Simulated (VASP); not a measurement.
A run of VASP 6.6.1:

INCAR

```
SYSTEM = MgTl
PREC = Accurate
ENCUT = 520
EDIFF = 1E-6
ISMEAR = 0
SIGMA = 0.1
LREAL = .FALSE.
LASPH = .TRUE.
NELM = 100
ALGO = Fast
ISIF = 2
LWAVE = .FALSE.
LCHARG = .FALSE.
GGA = PE
NBANDS = 14
```

The input KPOINTS:

```
Automatic mesh
0
G
  10 10 10
  0 0 0
```

File POSCAR:

```
MgTl
1.0
    3.5235872500      0.0000000000      0.0000000000
    0.0000000000      3.4765140000      0.0000000000
    0.0000000000      0.0000000000      3.5384907500
Mg Tl
1 1
Direct
    0.0412654746      0.0000000000      0.0000000000
    0.4587345254      0.5000000000      0.5000000000
```

Potentials or basis: VASP PAW PBE potentials, release 64 (Mg, Tl_d).

Command:

```console
$ cat potpaw_PBE.64/Mg/POTCAR potpaw_PBE.64/Tl_d/POTCAR > POTCAR
$ mpirun -np 1 vasp_std > vasp.out
```

Hardware: 1 thread of Intel(R) Xeon(R) Platinum 8488C (Sapphire Rapids) (shared host).

Problem. How long does it take, and how much memory?

Solution. Wall time 67 s on 1 thread of Intel(R) Xeon(R) Platinum 8488C (Sapphire Rapids) (shared host), peak memory 0.27 GiB. Counts: scf iterations 12, k points 216.
